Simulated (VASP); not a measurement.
Runs of VASP 6.6.1 on VOs. The structure is hexagonal, space group P-6m2 (No. 187). The conventional cell has a = 2.763 Å, b = 2.763 Å, c = 4.258 Å, α = 90.00°, β = 90.00°, γ = 120.00°. Os (site symmetry -6m2) has 6 V at 2.66 Å and 6 Os at 2.76 Å as nearest neighbours. Around V (site symmetry -6m2) lie 6 Os at 2.66 Å and 6 V at 2.76 Å. The cell comes from a database or a generator and needn't be the stable form of this composition.

```csv
potentials or basis,other keys,pressure (GPa),moment (μB)
"VASP PAW PBE potentials, release 64 (Os_pv, V_sv)",-,(a),0.63
"VASP PAW PBE potentials, release 64 (Os, V_sv)",ISYM = 1; NBANDS = 12,-,0.62
"VASP PAW PBE potentials, release 64 (Os_sv_GW, V_sv_GW)",-,-2.1,0.63
"VASP PAW PBE potentials, release 54 (Os, V)",-,-2.6,0.63
```

Alike in all rows: task band structure; level PBE; spin collinear, ferromagnetic start; cell as given; k mesh 8 × 8 × 5; cutoff (eV) 600; smearing fermi-dirac 0.05 eV.

Question: Estimate the missing entries.

Answer: (a) -0.1.

The runs don't all hold the same shells in valence.

Time and hardware: 4 timed runs behind this (PBE band structure; inputs of 2 atoms) needed 50 s to 3.1 min of wall time each, on one MPI rank of Intel Xeon Platinum 8559C (Emerald Rapids). Launch command: `mpirun -np 1 vasp_std > vasp.out`. The hosts were shared, so the times are rough.
